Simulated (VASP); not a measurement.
# MnF2 with PBE + U: from relaxation to properties

Aim: relax MnF2 with PBE + U, compute its properties on that cell and hold them against experiment. The steps: magnetic order: ferromagnetic, magnetic order: antiferromagnetic within the cell, magnetic order: antiferromagnetic, q = (0, 0, 1/2), magnetic order: antiferromagnetic, q = (1/2, 1/2, 1/2), magnetic order: antiferromagnetic, q = (1/2, 1/2, 0), the orders side by side, full relaxation (PBE + U), second relaxation, density, ELF and potential (PBE + U), band structure (PBE + U), total and projected DOS (PBE + U), vibrations at Γ (PBE + U), optical spectrum (PBE + U) and core-level energies (PBE + U). The start is a cell from a database of measured crystal structures.

Method: PBE, DFT+U (Mn d 5 eV), spin-polarised from a ferromagnetic start; plane waves and PAW (Mn_pv, F), in the first sound run; inputs show where later runs differ, in VASP 6.6.1.

**Measured values to reproduce.**

For MnF2, tetragonal rutile type (bulk crystal), “SENJU: a new time-of-flight single-crystal neutron diffractometer at J-PARC” (2016, pmc:4762571) quotes earlier work: lattice constant a (a = b, quoted cell parameter) 4.874 Å [literature cell parameter quoted as background; measurement temperature not stated].

“Elastic and magnetic effects on the infrared phonon spectra of MnF2” (2009, arxiv:0910.3137) quotes from earlier work for MnF2, rutile, antiferromagnetic (literature value): Raman mode (Eg) 246.7 cm⁻¹ at 5 K [literature value from another sample]; Raman mode (A1g) 346.8 cm⁻¹ at 5 K [literature value from another sample]; infrared mode (Eu(1) TO) 158.5 cm⁻¹ at 300 K; infrared mode (Eu(2) TO) 255.1 cm⁻¹ at 300 K [weak mode, oscillator strength only 0.09]; infrared mode (A2u TO) 289.6 cm⁻¹ at 300 K; infrared mode (Eu(3) TO) 357.9 cm⁻¹ at 300 K.

### Step 1. Starting point

The structure is tetragonal, space group P4_2/mnm (No. 136). The conventional cell has a = 4.874 Å, b = 4.874 Å, c = 3.311 Å, α = 90.00°, β = 90.00°, γ = 90.00°. Nearest to Mn lie 6 F at 2.10 to 2.13 Å. F has 3 Mn at 2.10 to 2.13 Å nearest. Farther neighbours and most contacts between anions are not listed.

Coordinates:

```xyz
6
Lattice="4.8738 0.0000 0.0000 0.0000 4.8738 0.0000 0.0000 0.0000 3.3107" Properties=species:S:1:pos:R:3 pbc="T T T"
Mn    0.0000    0.0000    0.0000
Mn    2.4369    2.4369    1.6554
F     1.4880    1.4880    0.0000
F     0.9489    3.9249    1.6554
F     3.3858    3.3858    0.0000
F     3.9249    0.9489    1.6554
```

### Step 2. Magnetic order: ferromagnetic

The properties of a magnet depend on its order, so a few collinear patterns are compared first on the cell as listed, beginning with all moments parallel. PBE, the usual starting point, adds the gradient of the density. A Hubbard U penalises fractional filling of the localised shell, which semilocal functionals favour.

Contents of INCAR:

```
SYSTEM = MnF2
PREC = Accurate
ENCUT = 520
EDIFF = 1E-06
NELM = 100
ISMEAR = 0
SIGMA = 0.05
LREAL = .FALSE.
ALGO = Normal
GGA = PE
NBANDS = 41
ISPIN = 2
MAGMOM = 4 4 0 0 0 0
LDAU = .TRUE.
LDAUTYPE = 2
LDAUL = 2 -1
LDAUU = 5 0
LDAUJ = 0 0
LDAUPRINT = 1
LASPH = .TRUE.
LMAXMIX = 4
LORBIT = 11
LWAVE = .FALSE.
LCHARG = .FALSE.
KPAR = 8
ISIF = 2
```

Contents of POSCAR:

```
MnF2
1.0
    4.8738000000      0.0000000000      0.0000000000
    0.0000000000      4.8738000000      0.0000000000
    0.0000000000      0.0000000000      3.3107000000
Mn F
2 4
Direct
    0.0000000000      0.0000000000      0.0000000000
    0.5000000000      0.5000000000      0.5000000000
    0.3053000000      0.3053000000      0.0000000000
    0.1947000000      0.8053000000      0.5000000000
    0.6947000000      0.6947000000      0.0000000000
    0.8053000000      0.1947000000      0.5000000000
```

Contents of KPOINTS:

```
Automatic mesh
0
Gamma
5 5 7
0 0 0
```

PAW data sets: Mn_pv and F (PBE family, release 64).

The run is started by

```
$ mpirun -np 8 vasp_std
```

What it wrote:

```text
[banner, memory and clock lines left out]
running    8 mpi-ranks, on    1 nodes
 distrk:  each k-point on    1 cores,    8 groups
 distr:  one band on    1 cores,    1 groups

 POSCAR found type information on POSCAR MnF
 POSCAR found :  2 types and       6 ions
|                                                                             |
|           W    W    AA    RRRRR   N    N  II  N    N   GGGG   !!!           |
|           W    W   A  A   R    R  NN   N  II  NN   N  G    G  !!!           |
|           W    W  A    A  R    R  N N  N  II  N N  N  G       !!!           |
|           W WW W  AAAAAA  RRRRR   N  N N  II  N  N N  G  GGG   !            |
|           WW  WW  A    A  R   R   N   NN  II  N   NN  G    G                |
|           W    W  A    A  R    R  N    N  II  N    N   GGGG   !!!           |
|                                                                             |
|     For optimal performance we recommend to set                             |
|       NCORE = 2 up to number-of-cores-per-socket                            |
|     NCORE specifies how many cores store one orbital (NPAR=cpu/NCORE).      |
|     This setting can greatly improve the performance of VASP for DFT.       |
|     The default, NCORE=1 might be grossly inefficient on modern             |
|     multi-core architectures or massively parallel machines. Do your        |
|     Unfortunately you need to use the default for GW and RPA                |
|     calculations (for HF NCORE is supported but not extensively tested      |
|     yet).                                                                   |
|                                                                             |

 LDA part: xc-table for (Slater+PW92), standard interpolation
 POSCAR, INCAR and KPOINTS ok, starting setup
 FFT: planning ... GRIDC
 FFT: planning ... GRID_SOFT
 FFT: planning ... GRID
 WAVECAR not read
 entering main loop
       N       E                     dE             d eps       ncg     rms          rms(c)
DAV:   1     0.685523588801E+03    0.68552E+03   -0.29815E+04  3960   0.150E+03
DAV:   2     0.256237300088E+02   -0.65990E+03   -0.61181E+03  4050   0.453E+02
DAV:   3    -0.351325670893E+02   -0.60756E+02   -0.59972E+02  4508   0.150E+02
DAV:   4    -0.361243148386E+02   -0.99175E+00   -0.99035E+00  4199   0.208E+01
DAV:   5    -0.361355902862E+02   -0.11275E-01   -0.11275E-01  4503   0.221E+00    0.228E+01
DAV:   6    -0.359489245217E+02    0.18667E+00   -0.16797E+01  4372   0.320E+01    0.177E+01
DAV:   7    -0.371659062660E+02   -0.12170E+01   -0.20422E+00  4164   0.138E+01    0.105E+01
DAV:   8    -0.369260189332E+02    0.23989E+00   -0.31007E-01  4605   0.654E+00    0.818E+00
DAV:   9    -0.374630809326E+02   -0.53706E+00   -0.11140E-01  4276   0.338E+00    0.834E-01
DAV:  10    -0.374875517446E+02   -0.24471E-01   -0.21133E-02  4336   0.967E-01    0.295E-01
DAV:  11    -0.374876411089E+02   -0.89364E-04   -0.22961E-03  4064   0.356E-01    0.162E-01
DAV:  12    -0.374880167474E+02   -0.37564E-03   -0.44794E-04  4180   0.207E-01    0.794E-02
DAV:  13    -0.374880721153E+02   -0.55368E-04   -0.11680E-04  4090   0.675E-02    0.363E-02
DAV:  14    -0.374880750856E+02   -0.29703E-05   -0.16612E-05  4347   0.324E-02    0.217E-02
DAV:  15    -0.374880781975E+02   -0.31119E-05   -0.26107E-06  3534   0.108E-02    0.674E-03
DAV:  16    -0.374880788920E+02   -0.69448E-06   -0.95835E-07  3014   0.675E-03
   1 F= -.37488079E+02 E0= -.37488079E+02  d E =-.804890E-11  mag=    10.0000
```

Wall time 11 s (8 MPI ranks of AMD EPYC 9R45, shared host); peak memory 2.3 GiB.

Lines that name or quote the potential files are left out of all logs, and their timing lines are given in words.

OUTCAR, selected parts (step 2):

```text
ion  position               nearest neighbor table
   1  0.000  0.000  0.000-   3 2.10   5 2.10   4 2.13   6 2.13   4 2.13   6 2.13
   2  0.500  0.500  0.500-   4 2.10   6 2.10   5 2.13   3 2.13   3 2.13   5 2.13
   3  0.305  0.305  0.000-   1 2.10   2 2.13   2 2.13
   4  0.195  0.805  0.500-   2 2.10   1 2.13   1 2.13
   5  0.695  0.695  0.000-   1 2.10   2 2.13   2 2.13
   6  0.805  0.195  0.500-   2 2.10   1 2.13   1 2.13

  LATTYP: Found a simple tetragonal cell.
 ALAT       =     4.8738000000
 C/A-ratio  =     0.6792851574

 Subroutine GETGRP returns: Found 16 space group operations
 (whereof  8 operations were pure point group operations)

The static configuration has the point symmetry D_2h.
 The point group associated with its full space group is D_4h.

 Found     24 irreducible k-points:

   k-points           NKPTS =     24   k-points in BZ     NKDIM =     24   number of bands    NBANDS=     41

   dimension x,y,z NGX =    36 NGY =   36 NGZ =   28
   dimension x,y,z NGXF=    72 NGYF=   72 NGZF=   56

   ENCUT  =  520.0 eV  38.22 Ry    6.18 a.u.   9.06  9.06  6.16*2*pi/ulx,y,z

   NELECT =      54.0000    total number of electrons

 k-points in reciprocal lattice and weights: Automatic mesh
   0.00000000  0.00000000  0.00000000       0.006
   0.20000000  0.00000000  0.00000000       0.023
   0.40000000  0.00000000  0.00000000       0.023
   0.20000000  0.20000000  0.00000000       0.023
   0.40000000  0.20000000  0.00000000       0.046
   0.40000000  0.40000000  0.00000000       0.023
   0.00000000  0.00000000  0.14285714       0.011
   0.20000000  0.00000000  0.14285714       0.046
   0.40000000  0.00000000  0.14285714       0.046
[...]
0.40000000  0.20000000  0.42857143       0.091
   0.40000000  0.40000000  0.42857143       0.046

atom =   1  type =  1  l = 2

 onsite density matrix

spin component  1

  0.9733  0.0000 -0.0193  0.0000  0.0000
  0.0000  0.9682  0.0000 -0.0166  0.0000
 -0.0193  0.0000  0.9631  0.0000 -0.0000
  0.0000 -0.0166  0.0000  0.9682  0.0000
  0.0000  0.0000 -0.0000  0.0000  0.9512

spin component  2

  0.0408  0.0000 -0.0226  0.0000 -0.0000
  0.0000  0.0333  0.0000 -0.0201  0.0000
 -0.0226  0.0000  0.0274  0.0000  0.0000
  0.0000 -0.0201  0.0000  0.0333  0.0000
 -0.0000  0.0000  0.0000  0.0000  0.0121

 occupancies and eigenvectors

  o =  0.0105  v =  0.0000  0.0000  0.0000  0.0000  0.0000 -0.5987  0.0000 -0.8010  0.0000  0.0000      0.0000  0.0000  0.0000  0.0000  0.0000  0.0000  0.0000  0.0000  0.0000  0.0000
  o =  0.0121  v =  0.0000  0.0000  0.0000  0.0000  0.0000 -0.0000 -0.0000 -0.0000  0.0000 -1.0000      0.0000  0.0000  0.0000  0.0000  0.0000  0.0000  0.0000  0.0000  0.0000  0.0000
  o =  0.0132  v =  0.0000  0.0000  0.0000  0.0000  0.0000  0.0000 -0.7071  0.0000 -0.7071  0.0000      0.0000  0.0000  0.0000  0.0000  0.0000  0.0000  0.0000  0.0000  0.0000  0.0000
  o =  0.0535  v =  0.0000  0.0000  0.0000  0.0000  0.0000  0.0000 -0.7071  0.0000  0.7071  0.0000      0.0000  0.0000  0.0000  0.0000  0.0000  0.0000  0.0000  0.0000  0.0000  0.0000
  o =  0.0577  v =  0.0000  0.0000  0.0000  0.0000  0.0000 -0.8010  0.0000  0.5987  0.0000  0.0000      0.0000  0.0000  0.0000  0.0000  0.0000  0.0000  0.0000  0.0000  0.0000  0.0000
  o =  0.9483  v = -0.6094  0.0000 -0.7928  0.0000 -0.0000  0.0000  0.0000  0.0000  0.0000  0.0000      0.0000  0.0000  0.0000  0.0000  0.0000  0.0000  0.0000  0.0000  0.0000  0.0000
  o =  0.9512  v = -0.0000 -0.0000 -0.0000  0.0000  1.0000  0.0000  0.0000  0.0000  0.0000  0.0000      0.0000  0.0000  0.0000  0.0000  0.0000  0.0000  0.0000  0.0000  0.0000  0.0000
  o =  0.9515  v =  0.0000 -0.7071  0.0000 -0.7071 -0.0000  0.0000  0.0000  0.0000  0.0000  0.0000      0.0000  0.0000  0.0000  0.0000  0.0000  0.0000  0.0000  0.0000  0.0000  0.0000
  o =  0.9848  v =  0.0000  0.7071  0.0000 -0.7071  0.0000  0.0000  0.0000  0.0000  0.0000  0.0000      0.0000  0.0000  0.0000  0.0000  0.0000  0.0000  0.0000  0.0000  0.0000  0.0000
  o =  0.9881  v = -0.7928  0.0000  0.6094  0.0000 -0.0000  0.0000  0.0000  0.0000  0.0000  0.0000      0.0000  0.0000  0.0000  0.0000  0.0000  0.0000  0.0000  0.0000  0.0000  0.0000

atom =   2  type =  1  l = 2

 onsite density matrix

spin component  1

  0.9733  0.0000  0.0193  0.0000  0.0000
  0.0000  0.9682  0.0000  0.0166  0.0000
  0.0193  0.0000  0.9631  0.0000 -0.0000
  0.0000  0.0166  0.0000  0.9682  0.0000
  0.0000  0.0000 -0.0000  0.0000  0.9512

spin component  2

  0.0408  0.0000  0.0226  0.0000 -0.0000
  0.0000  0.0333  0.0000  0.0201  0.0000
  0.0226  0.0000  0.0274  0.0000 -0.0000
  0.0000  0.0201  0.0000  0.0333  0.0000
 -0.0000  0.0000 -0.0000  0.0000  0.0121

 occupancies and eigenvectors

  o =  0.0105  v =  0.0000  0.0000  0.0000  0.0000  0.0000 -0.5987  0.0000  0.8010 -0.0000  0.0000      0.0000  0.0000  0.0000  0.0000  0.0000  0.0000  0.0000  0.0000  0.0000  0.0000
  o =  0.0121  v =  0.0000  0.0000  0.0000  0.0000  0.0000 -0.0000  0.0000  0.0000 -0.0000 -1.0000      0.0000  0.0000  0.0000  0.0000  0.0000  0.0000  0.0000  0.0000  0.0000  0.0000
  o =  0.0132  v =  0.0000  0.0000  0.0000  0.0000  0.0000 -0.0000 -0.7071  0.0000  0.7071 -0.0000      0.0000  0.0000  0.0000  0.0000  0.0000  0.0000  0.0000  0.0000  0.0000  0.0000
  o =  0.0535  v =  0.0000  0.0000  0.0000  0.0000  0.0000 -0.0000 -0.7071 -0.0000 -0.7071 -0.0000      0.0000  0.0000  0.0000  0.0000  0.0000  0.0000  0.0000  0.0000  0.0000  0.0000
  o =  0.0577  v =  0.0000  0.0000  0.0000  0.0000  0.0000 -0.8010  0.0000 -0.5987  0.0000  0.0000      0.0000  0.0000  0.0000  0.0000  0.0000  0.0000  0.0000  0.0000  0.0000  0.0000
  o =  0.9483  v = -0.6094  0.0000  0.7928  0.0000  0.0000  0.0000  0.0000  0.0000  0.0000  0.0000      0.0000  0.0000  0.0000  0.0000  0.0000  0.0000  0.0000  0.0000  0.0000  0.0000
  o =  0.9512  v =  0.0000  0.0000  0.0000  0.0000 -1.0000  0.0000  0.0000  0.0000  0.0000  0.0000      0.0000  0.0000  0.0000  0.0000  0.0000  0.0000  0.0000  0.0000  0.0000  0.0000
  o =  0.9515  v =  0.0000 -0.7071  0.0000  0.7071 -0.0000  0.0000  0.0000  0.0000  0.0000  0.0000      0.0000  0.0000  0.0000  0.0000  0.0000  0.0000  0.0000  0.0000  0.0000  0.0000
  o =  0.9848  v =  0.0000 -0.7071  0.0000 -0.7071 -0.0000  0.0000  0.0000  0.0000  0.0000  0.0000      0.0000  0.0000  0.0000  0.0000  0.0000  0.0000  0.0000  0.0000  0.0000  0.0000
  o =  0.9881  v = -0.7928  0.0000 -0.6094  0.0000 -0.0000  0.0000  0.0000  0.0000  0.0000  0.0000      0.0000  0.0000  0.0000  0.0000  0.0000  0.0000  0.0000  0.0000  0.0000  0.0000

 average (electrostatic) potential at core
       1 -70.9177       2 -70.9177       3 -76.9736       4 -76.9736       5 -76.9736
       6 -76.9736

 E-fermi :   2.0219

 spin component 1
 k-point     1 :       0.0000    0.0000    0.0000
  band No.  band energies     occupation
    ...
     28      -0.4981      1.00000
     29       0.1381      1.00000
     30       1.2670      1.00000
     31       1.2670      1.00000
     32       1.8212      1.00000
     33       4.5745      0.00000
     34       9.9547      0.00000
     35       9.9547      0.00000
     36      11.2005      0.00000
     37      12.8685      0.00000
    ...

 k-point     2 :       0.2000    0.0000    0.0000
  band No.  band energies     occupation
    ...
     28      -0.1729      1.00000
     29       0.0637      1.00000
     30       1.2159      1.00000
     31       1.2285      1.00000
     32       1.6802      1.00000
     33       5.0527      0.00000
     34       9.0984      0.00000
     35      10.2144      0.00000
     36      11.5093      0.00000
     37      13.3814      0.00000
    ...

 k-point     3 :       0.4000    0.0000    0.0000
  band No.  band energies     occupation
    ...
     28      -0.1632      1.00000
     29       0.5849      1.00000
     30       1.1373      1.00000
     31       1.1516      1.00000
     32       1.2497      1.00000
     33       6.2253      0.00000
     34       7.6751      0.00000
     35      10.8727      0.00000
     36      11.4657      0.00000
     37      13.2905      0.00000
    ...

 k-point     4 :       0.2000    0.2000    0.0000
  band No.  band energies     occupation
    ...
     28      -0.0232      1.00000
     29       0.0191      1.00000
     30       1.1439      1.00000
     31       1.2648      1.00000
     32       1.5205      1.00000
     33       5.4994      0.00000
     34       9.1652      0.00000
     35       9.5742      0.00000
     36      11.6215      0.00000
     37      13.4621      0.00000
    ...

 k-point     5 :       0.4000    0.2000    0.0000
  band No.  band energies     occupation
    ...
     28      -0.1155      1.00000
     29       0.4764      1.00000
     30       1.0741      1.00000
     31       1.1432      1.00000
     32       1.2201      1.00000
     33       6.5949      0.00000
     34       7.9570      0.00000
     35      10.0884      0.00000
     36      10.9516      0.00000
     37      13.7200      0.00000
    ...

 k-point     6 :       0.4000    0.4000    0.0000
  band No.  band energies     occupation
    ...
     28      -0.0863      1.00000
     29       0.4352      1.00000
     30       0.6957      1.00000
     31       1.2183      1.00000
     32       1.2614      1.00000
     33       7.5146      0.00000
     34       8.4589      0.00000
     35       9.1038      0.00000
     36       9.8812      0.00000
     37      14.8223      0.00000
    ...

  Total        2.4150884      2.4150884      2.7274991     -0.0000000      0.0000000      0.0000000
  in kB       49.2026365     49.2026365     55.5673857     -0.0000000      0.0000000      0.0000000
  external PRESSURE =      51.3242195 kB  Pullay stress =       0.0000000 kB

  energy-cutoff  :      520.00
  volume of cell :       78.64
      direct lattice vectors                 reciprocal lattice vectors
     4.873800000  0.000000000  0.000000000     0.205178711  0.000000000  0.000000000
     0.000000000  4.873800000  0.000000000     0.000000000  0.205178711  0.000000000
     0.000000000  0.000000000  3.310700000     0.000000000  0.000000000  0.302050926

 POSITION                                       TOTAL-FORCE (eV/Angst)
 -----------------------------------------------------------------------------------
      0.00000      0.00000      0.00000         0.000000      0.000000      0.000000
      2.43690      2.43690      1.65535         0.000000      0.000000      0.000000
      1.48797      1.48797      0.00000        -0.039021     -0.039021      0.000000
      0.94893      3.92487      1.65535         0.039021     -0.039021      0.000000
      3.38583      3.38583      0.00000         0.039021      0.039021     -0.000000
      3.92487      0.94893      1.65535        -0.039021      0.039021     -0.000000
 -----------------------------------------------------------------------------------
    total drift:                                0.000000      0.000000      0.000000

  FREE ENERGIE OF THE ION-ELECTRON SYSTEM (eV)
  ---------------------------------------------------
  free  energy   TOTEN  =       -37.4880788920 eV

  energy  without entropy=      -37.4880788920  energy(sigma->0) =      -37.48807889

 total charge
# of ion       s       p       d       tot
------------------------------------------
    1        0.165   6.148   4.952  11.265
    2        0.165   6.148   4.952  11.265
    3        1.734   4.382   0.000   6.115
    4        1.734   4.382   0.000   6.115
    5        1.734   4.382   0.000   6.115
    6        1.734   4.382   0.000   6.115
--------------------------------------------------
tot          7.264  29.823   9.905  46.991

 magnetization (x)
# of ion       s       p       d       tot
------------------------------------------
    1        0.023   0.022   4.667   4.712
    2        0.023   0.022   4.667   4.712
    3        0.006   0.045   0.000   0.051
    4        0.006   0.045   0.000   0.051
    5        0.006   0.045   0.000   0.051
    6        0.006   0.045   0.000   0.051
--------------------------------------------------
tot          0.072   0.222   9.334   9.627

[... 6 further parts left out ...]
```

The gap is read on the k-mesh alone, so it is an upper bound where the band edges lie off the mesh. At this level the cell is under a pressure of 5.1 GPa, so at these settings it is away from equilibrium.

Numbers from this step:

| Quantity | Value |
| --- | --- |
| electronic steps | 16 |
| electrons | 54 |
| bands | 41 |
| irreducible k points | 24 |
| symmetry operations | 16 |
| free energy (TOTEN) | -37.49 eV |
| Fermi energy | 2.022 eV |
| pressure | 5.132 GPa |
| moment of the cell, from the last line of the log | 10 μB |
| metallic | no |
| valence top at k | 0, 0, 0 |
| conduction bottom at k | 0, 0, 0 |
| least direct gap at k | 0, 0, 0 |
| gap on the k-mesh | 2.753 eV |
| least direct gap on the k-mesh | 2.753 eV |

Spin moment in the PAW sphere by atom:

```csv
atom,spin moment in the PAW sphere (μB)
Mn1,4.71
Mn2,4.71
F3,0.05
F4,0.05
F5,0.05
F6,0.05
```

The run ends ferromagnetic with a largest moment of 4.71 μB, and the mesh shows a gap of 2.75 eV.

(Part 1 of 13 ends here.)

[Lines on the potential files, build, host, timing and source positions are cut from VASP's logs without a mark.]

[Logs are printed without paths, hosts, clocks, repeated set-up lines and the standing remarks that a program may print on its own settings, such as how far it seeks lower states.]

[Hosts, paths, dates, database ids (printed as entryN), source tags and the programs' standing remarks are cut or masked in the printed files.]

[A measured line is paired with the nearest computed mode of its activity, which favours agreement.]

[In band tables of VASP the shares of atoms and orbitals are scaled to a sum of 1 inside the atoms' spheres.]
